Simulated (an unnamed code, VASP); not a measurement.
# TaCo2: VASP beside the unnamed code, part 2 of 2

Wanted: the spread between two codes on one cell, functional and k mesh. The two relaxations start from unlike cells of this crystal (the structure described is the unnamed code's start), so only their ends are compared.

VASP 6.6.1 and the unnamed code.

So far: The structure; the unnamed code: relaxation of cell and atoms, PBE with D3(BJ).

## 3. VASP: relaxation of cell and atoms, PBE with D3(BJ)

Level of this step: PBE with D3(BJ), spin-polarised from a ferromagnetic start; plane waves and PAW (Ta_pv, Co) (VASP).

Its own start cell and the same functional, mesh and smearing now go to VASP, with its own data sets.

Lines of VASP's logs that name or quote its potential files are left out.

File INCAR:

```
SYSTEM = TaCo2
PREC = Accurate
ENCUT = 600
EDIFF = 1E-07
NELM = 200
ISMEAR = 0
SIGMA = 0.1
LREAL = .FALSE.
ALGO = Normal
GGA = PE
IVDW = 12
NBANDS = 39
ISPIN = 2
MAGMOM = -0.03 -0.03 0.3 0.3 0.3 0.3
LASPH = .TRUE.
LMAXMIX = 4
LORBIT = 11
LWAVE = .FALSE.
LCHARG = .FALSE.
ISIF = 3
IBRION = 2
NSW = 80
EDIFFG = -0.005
GGA_COMPAT = .FALSE.
NELMIN = 4
KPAR = 2
```

File POSCAR:

```
TaCo2
1.0
    0.0000000000      3.3295995345      3.3295995345
    3.3295995345      0.0000000000      3.3295995345
    3.3295995345      3.3295995345      0.0000000000
Ta Co
2 4
Direct
    0.0000000000      0.0000000000      0.0000000000
    0.2500000000      0.2500000000      0.2500000000
    0.6250000000      0.6250000000      0.6250000000
    0.1250000000      0.6250000000      0.6250000000
    0.6250000000      0.6250000000      0.1250000000
    0.6250000000      0.1250000000      0.6250000000
```

File KPOINTS:

```
Automatic mesh
0
Gamma
8 8 8
0 0 0
```

The projector-augmented-wave data sets are Ta_pv and Co (PBE family, release 64).

Run with:

```
$ mpirun -np 2 vasp_std
```

Numbers of over 12 decimals in the logs are rounded to 6 here.

The program printed:

```text
[banner, memory and clock lines left out]
running    2 mpi-ranks, on    1 nodes
 distrk:  each k-point on    1 cores,    2 groups
 distr:  one band on    1 cores,    1 groups

 POSCAR found type information on POSCAR TaCo
 POSCAR found :  2 types and       6 ions
 LDA part: xc-table for (Slater+PW92), standard interpolation
 POSCAR, INCAR and KPOINTS ok, starting setup
 FFT: planning ... GRIDC
 FFT: planning ... GRID_SOFT
 FFT: planning ... GRID
 WAVECAR not read
 entering main loop
       N       E                     dE             d eps       ncg     rms          rms(c)
DAV:   1     0.540051525237E+03    0.54005E+03   -0.29136E+04  4524   0.205E+03
DAV:   2    -0.164314652102E+02   -0.55648E+03   -0.53764E+03  4531   0.474E+02
DAV:   3    -0.579844681937E+02   -0.41553E+02   -0.38005E+02  5203   0.149E+02
DAV:   4    -0.600179651751E+02   -0.20335E+01   -0.20032E+01  5741   0.291E+01
DAV:   5    -0.600790995249E+02   -0.61134E-01   -0.61017E-01  6062   0.502E+00    0.334E+01
DAV:   6    -0.742132241201E+02   -0.14134E+02   -0.10654E+02  5493   0.122E+02    0.377E+01
DAV:   7    -0.534913269696E+02    0.20722E+02   -0.77392E+01  5570   0.795E+01    0.113E+01
DAV:   8    -0.531796033912E+02    0.31172E+00   -0.40610E+00  6107   0.132E+01    0.342E+00
DAV:   9    -0.530841711442E+02    0.95432E-01   -0.31615E-01  6721   0.497E+00    0.113E+00
DAV:  10    -0.530776240098E+02    0.65471E-02   -0.25948E-02  5571   0.113E+00    0.777E-01
DAV:  11    -0.530750733430E+02    0.25507E-02   -0.97540E-03  6572   0.656E-01    0.337E-01
DAV:  12    -0.530748899993E+02    0.18334E-03   -0.91606E-04  5807   0.273E-01    0.144E-01
DAV:  13    -0.530749213112E+02   -0.31312E-04   -0.21450E-04  6374   0.117E-01    0.680E-02
DAV:  14    -0.530749385544E+02   -0.17243E-04   -0.96666E-05  6284   0.771E-02    0.393E-02
DAV:  15    -0.530749596402E+02   -0.21086E-04   -0.41323E-05  6666   0.511E-02    0.345E-02
DAV:  16    -0.530749676213E+02   -0.79811E-05   -0.32151E-05  6546   0.492E-02    0.200E-02
DAV:  17    -0.530749676045E+02    0.16803E-07   -0.20986E-05  6329   0.342E-02    0.505E-03
DAV:  18    -0.530749679004E+02   -0.29584E-06   -0.18729E-06  4721   0.816E-03    0.391E-03
DAV:  19    -0.530749680854E+02   -0.18503E-06   -0.27480E-07  4118   0.306E-03    0.164E-03
DAV:  20    -0.530749681758E+02   -0.90397E-07   -0.88222E-08  2843   0.272E-03
   1 F= -.56310208E+02 E0= -.56289549E+02  d E =-.563102E+02  mag=     0.9840
 curvature:   0.00 expect dE= 0.000E+00 dE for cont linesearch  0.000E+00
 trial: gam= 0.00000 g(F)=  0.172E-47 g(S)=  0.257E-04 ort = 0.000E+00 (trialstep = 0.100E+01)
 search vector abs. value=  0.257E-04
 bond charge predicted
       N       E                     dE             d eps       ncg     rms          rms(c)
DAV:   1    -0.530728124072E+02    0.21557E-02   -0.72073E-03  5007   0.899E-01    0.221E-01
DAV:   2    -0.530758185631E+02   -0.30062E-02   -0.14216E-02  6238   0.127E+00    0.547E-01
DAV:   3    -0.530723503681E+02    0.34682E-02   -0.85844E-03  6332   0.984E-01    0.461E-02
DAV:   4    -0.530723607364E+02   -0.10368E-04   -0.34878E-04  5245   0.103E-01    0.352E-02
DAV:   5    -0.530723522613E+02    0.84751E-05   -0.14893E-05  5897   0.301E-02    0.186E-02
DAV:   6    -0.530723501052E+02    0.21561E-05   -0.59100E-06  5883   0.137E-02    0.602E-03
DAV:   7    -0.530723501383E+02   -0.33174E-07   -0.70265E-07  5107   0.613E-03
   2 F= -.56310198E+02 E0= -.56289555E+02  d E =0.970944E-05  mag=     0.9803
 trial-energy change:    0.000010  1 .order    0.000005   -0.000026    0.000036
 step:   0.3193(harm=  0.4177)  dis= 0.00000  next Energy=   -56.310212 (dE=-0.395E-05)
 bond charge predicted
       N       E                     dE             d eps       ncg     rms          rms(c)
DAV:   1    -0.530743646450E+02   -0.20145E-02   -0.33888E-03  4958   0.616E-01    0.151E-01
DAV:   2    -0.530757728330E+02   -0.14082E-02   -0.67519E-03  6269   0.866E-01    0.376E-01
DAV:   3    -0.530741435998E+02    0.16292E-02   -0.40287E-03  6319   0.675E-01    0.320E-02
DAV:   4    -0.530741462701E+02   -0.26702E-05   -0.16774E-04  5233   0.711E-02    0.244E-02
DAV:   5    -0.530741421141E+02    0.41560E-05   -0.70941E-06  5898   0.208E-02    0.127E-02
DAV:   6    -0.530741407160E+02    0.13981E-05   -0.28999E-06  5847   0.943E-03    0.375E-03
DAV:   7    -0.530741405841E+02    0.13189E-06   -0.33874E-07  4578   0.431E-03    0.126E-03
DAV:   8    -0.530741406039E+02   -0.19851E-07   -0.75489E-08  2669   0.250E-03
   3 F= -.56310213E+02 E0= -.56289555E+02  d E =-.498080E-05  mag=     0.9820
 curvature:  -0.20 expect dE=-0.843E-07 dE for cont linesearch -0.843E-07
 trial: gam=-0.11099 g(F)=  0.127E-47 g(S)=  0.416E-06 ort = 0.327E-05 (trialstep = 0.864E+00)
 search vector abs. value=  0.682E-08
 reached required accuracy - stopping structural energy minimisation
```

From OUTCAR (step 3):

```text
ion  position               nearest neighbor table
   1  0.000  0.000  0.000-   3 2.76   5 2.76   6 2.76   3 2.76   4 2.76   5 2.76   4 2.76   6 2.76
                             3 2.76   4 2.76   5 2.76   6 2.76   2 2.88   2 2.88   2 2.88   2 2.88
   2  0.250  0.250  0.250-   4 2.76   6 2.76   3 2.76   4 2.76   5 2.76   3 2.76   5 2.76   6 2.76
                             4 2.76   5 2.76   6 2.76   3 2.76   1 2.88   1 2.88   1 2.88   1 2.88
   3  0.625  0.625  0.625-   4 2.35   5 2.35   6 2.35   5 2.35   6 2.35   4 2.35   1 2.76   2 2.76
                             1 2.76   2 2.76   1 2.76   2 2.76
   4  0.125  0.625  0.625-   3 2.35   5 2.35   6 2.35   3 2.35   5 2.35   6 2.35   2 2.76   1 2.76
                             2 2.76   1 2.76   1 2.76   2 2.76
   5  0.625  0.625  0.125-   3 2.35   3 2.35   4 2.35   6 2.35   6 2.35   4 2.35   1 2.76   2 2.76
                             1 2.76   2 2.76   1 2.76   2 2.76
   6  0.625  0.125  0.625-   3 2.35   5 2.35   3 2.35   4 2.35   5 2.35   4 2.35   1 2.76   2 2.76
                             1 2.76   2 2.76   1 2.76   2 2.76

  LATTYP: Found a face centered cubic cell.
 ALAT       =     6.6591990690

 Subroutine GETGRP returns: Found 48 space group operations
 (whereof 24 operations were pure point group operations)

The static configuration has the point symmetry T_d .
 The point group associated with its full space group is O_h .

 Found     29 irreducible k-points:

   k-points           NKPTS =     29   k-points in BZ     NKDIM =     29   number of bands    NBANDS=     39

   dimension x,y,z NGX =    40 NGY =   40 NGZ =   40
   dimension x,y,z NGXF=    80 NGYF=   80 NGZF=   80

   ENCUT  =  600.0 eV  44.10 Ry    6.64 a.u.   9.40  9.40  9.40*2*pi/ulx,y,z

   NELECT =      58.0000    total number of electrons

 k-points in reciprocal lattice and weights: Automatic mesh
   0.00000000  0.00000000  0.00000000       0.002
   0.12500000  0.00000000  0.00000000       0.016
   0.25000000  0.00000000  0.00000000       0.016
   0.37500000  0.00000000  0.00000000       0.016
   0.50000000  0.00000000  0.00000000       0.008
   0.12500000  0.12500000  0.00000000       0.012
   0.25000000  0.12500000  0.00000000       0.047
   0.37500000  0.12500000  0.00000000       0.047
   0.50000000  0.12500000  0.00000000       0.047
[...]
-0.37500000  0.50000000  0.12500000       0.023
  -0.25000000  0.50000000  0.25000000       0.012

 Edisp (eV)   -3.23785

 average (electrostatic) potential at core
       1 -33.6205       2 -33.6205       3 -79.3425       4 -79.3425       5 -79.3425
       6 -79.3425

 E-fermi :   9.2083

 spin component 1
 k-point     1 :       0.0000    0.0000    0.0000
  band No.  band energies     occupation
    ...
     25       8.2987      1.00000
     26       8.2987      1.00000
     27       8.3874      1.00000
     28       8.3874      1.00000
     29       8.3874      1.00000
     30       9.8053      0.00000
     31       9.8053      0.00000
     32       9.8053      0.00000
     33      10.1468      0.00000
     34      10.1468      0.00000
    ...

 k-point     2 :       0.1250    0.0000    0.0000
  band No.  band energies     occupation
    ...
     25       8.3422      1.00000
     26       8.3422      1.00000
     27       8.3776      1.00000
     28       8.5520      1.00000
     29       8.5520      1.00000
     30       9.2302      0.37818
     31       9.8053      0.00000
     32       9.8067      0.00000
     33       9.8067      0.00000
     34      10.1178      0.00000
    ...

 k-point     3 :       0.2500    0.0000    0.0000
  band No.  band energies     occupation
    ...
     26       8.3954      1.00000
     27       8.3954      1.00000
     28       8.7230      1.00000
     29       8.8882      1.00000
     30       8.8882      1.00000
     31       9.5678      0.00000
     32       9.5678      0.00000
     33       9.8052      0.00000
     34      10.2410      0.00000
     35      10.2410      0.00000
    ...

 k-point     4 :       0.3750    0.0000    0.0000
  band No.  band energies     occupation
    ...
     26       8.4908      1.00000
     27       8.4908      1.00000
     28       9.1207      0.89236
     29       9.1522      0.78622
     30       9.1522      0.78622
     31       9.3880      0.00551
     32       9.3880      0.00551
     33       9.8051      0.00000
     34      10.3653      0.00000
     35      10.3653      0.00000
    ...

 k-point     5 :       0.5000    0.0000    0.0000
  band No.  band energies     occupation
    ...
     25       8.3217      1.00000
     26       8.6038      1.00000
     27       8.6038      1.00000
     28       8.9173      0.99998
     29       8.9173      0.99998
     30       9.6187      0.00000
     31       9.6187      0.00000
     32       9.7686      0.00000
     33       9.8051      0.00000
     34      10.3821      0.00000
    ...

 k-point     6 :       0.1250    0.1250    0.0000
  band No.  band energies     occupation
    ...
     26       8.3887      1.00000
     27       8.5395      1.00000
     28       8.5588      1.00000
     29       8.5588      1.00000
     30       9.0660      0.97788
     31       9.7722      0.00000
     32       9.8027      0.00000
     33       9.8027      0.00000
     34      10.2029      0.00000
     35      10.2029      0.00000
    ...

 Edisp (eV)   -3.23607

  Total      -0.00415    -0.00415    -0.00415     0.00000     0.00000     0.00000
  in kB      -0.09011    -0.09011    -0.09011     0.00000     0.00000     0.00000
  external pressure =       -0.09 kB  Pullay stress =        0.00 kB

  energy-cutoff  :      600.00
  volume of cell :       73.81
      direct lattice vectors                 reciprocal lattice vectors
     0.000000000  3.329320469  3.329320469    -0.150180797  0.150180797  0.150180797
     3.329320469  0.000000000  3.329320469     0.150180797 -0.150180797  0.150180797
     3.329320469  3.329320469 -0.000000000     0.150180797  0.150180797 -0.150180797

 POSITION                                       TOTAL-FORCE (eV/Angst)
 -----------------------------------------------------------------------------------
      0.00000      0.00000      0.00000         0.000000      0.000000      0.000000
      1.66466      1.66466      1.66466        -0.000000     -0.000000     -0.000000
      4.16165      4.16165      4.16165         0.000000     -0.000000     -0.000000
      4.16165      2.49699      2.49699         0.000000      0.000000      0.000000
      2.49699      2.49699      4.16165         0.000000     -0.000000      0.000000
      2.49699      4.16165      2.49699         0.000000     -0.000000      0.000000
 -----------------------------------------------------------------------------------
    total drift:                                0.000000      0.000000      0.000000

  FREE ENERGIE OF THE ION-ELECTRON SYSTEM (eV)
  ---------------------------------------------------
  free  energy   TOTEN  =       -56.3102130422 eV

  energy  without entropy=      -56.2688979123  energy(sigma->0) =      -56.28955548

 reached required accuracy - stopping structural energy minimisation

 total charge
# of ion       s       p       d       tot
------------------------------------------
    1        0.377   6.201   2.279   8.857
    2        0.377   6.201   2.279   8.857
    3        0.541   0.632   7.343   8.516
    4        0.541   0.632   7.343   8.516
    5        0.541   0.632   7.343   8.516
    6        0.541   0.632   7.343   8.516
--------------------------------------------------
tot          2.920  14.930  33.928  51.778

 magnetization (x)
# of ion       s       p       d       tot
------------------------------------------
    1        0.003  -0.004  -0.033  -0.034
    2        0.003  -0.004  -0.033  -0.034
    3       -0.000   0.003   0.263   0.266
    4       -0.000   0.003   0.263   0.266
    5       -0.000   0.003   0.263   0.266
    6       -0.000   0.003   0.263   0.266
--------------------------------------------------
tot          0.004   0.004   0.987   0.995

[... 6 further parts left out ...]
```

CONTCAR:

```
TaCo2
   1.00000000000000
     0.0000000000000000    3.3293204686961904    3.3293204686961904
     3.3293204686961904    0.0000000000000000    3.3293204686961904
     3.3293204686961904    3.3293204686961904   -0.0000000000000000
  Ta              Co
     2     4
Direct
     0.0000000000000000    0.0000000000000000    0.0000000000000000
     0.2500000000000000    0.2500000000000000    0.2500000000000000
     0.6250000000000000    0.6250000000000000    0.6250000000000000
     0.1250000000000000    0.6250000000000000    0.6250000000000000
     0.6250000000000000    0.6250000000000000    0.1250000000000000
     0.6250000000000000    0.1250000000000000    0.6250000000000000
```

The magnetic state follows from one typed start and may not be the lowest. Dispersion corrections of this kind ignore metallic screening and tend to overbind metals. The run keeps the 48 symmetry operations of its start, so it cannot find a distortion of lower symmetry.

## 4. Differences

Known differences besides the potentials themselves: VASP starts from the moments at which the unnamed code ended; the data sets hold 94 valence electrons in the unnamed code (on its default PAW (the set named soft_2) files) and 58 in VASP; the cutoff is 420 eV in the unnamed code and 600 eV in VASP; the unnamed code adds a Pulay correction to the stress that steers its cell, VASP none; site moments are counted in spheres of each program's own size. Total energies have different zeros and are not compared.

The two programs side by side:

| quantity | unnamed code | VASP | difference |
| --- | --- | --- | --- |
| volume (Å³) | 73.99 | 73.81 | +0.25 % |
| edge a after relaxation, in the typed setting (Å) | 4.712 | 4.708 | +0.08 % |
| total moment (μB) | 1.11 | 0.98 | +0.12 |
| moment on Co4 (μB) | 0.30 | 0.27 | +0.03 |
| moment on Co3 (μB) | 0.30 | 0.27 | +0.03 |
| moment on Co6 (μB) | 0.30 | 0.27 | +0.03 |
| moment on Co5 (μB) | 0.30 | 0.27 | +0.03 |

## 5. Summary of results

- difference in volume (relaxation of cell and atoms, PBE with D3(BJ)): 0.25 %

In words: The difference in volume is 0.25 % (relaxation of cell and atoms, PBE with D3(BJ)), within the 1.2 % picked in this series as the mark of a large difference, as far as the stopping tolerances let one tell. The data sets hold unlike numbers of valence electrons (94 in the unnamed code and 58 in VASP), so part of the differences may come from the potentials. How closely two codes agree says nothing of how well the functional describes the real material.

[Lines on the potential files, build, host, timing and source positions are cut from VASP's logs without a mark.]

[Logs are printed without paths, hosts, clocks, repeated set-up lines and the standing remarks that a program may print on its own settings, such as how far it seeks lower states.]

[Hosts, paths, dates, database ids (printed as entryN), source tags and the programs' standing remarks are cut or masked in the printed files.]

[VASP runs that did not converge can be left out without a line of their own.]
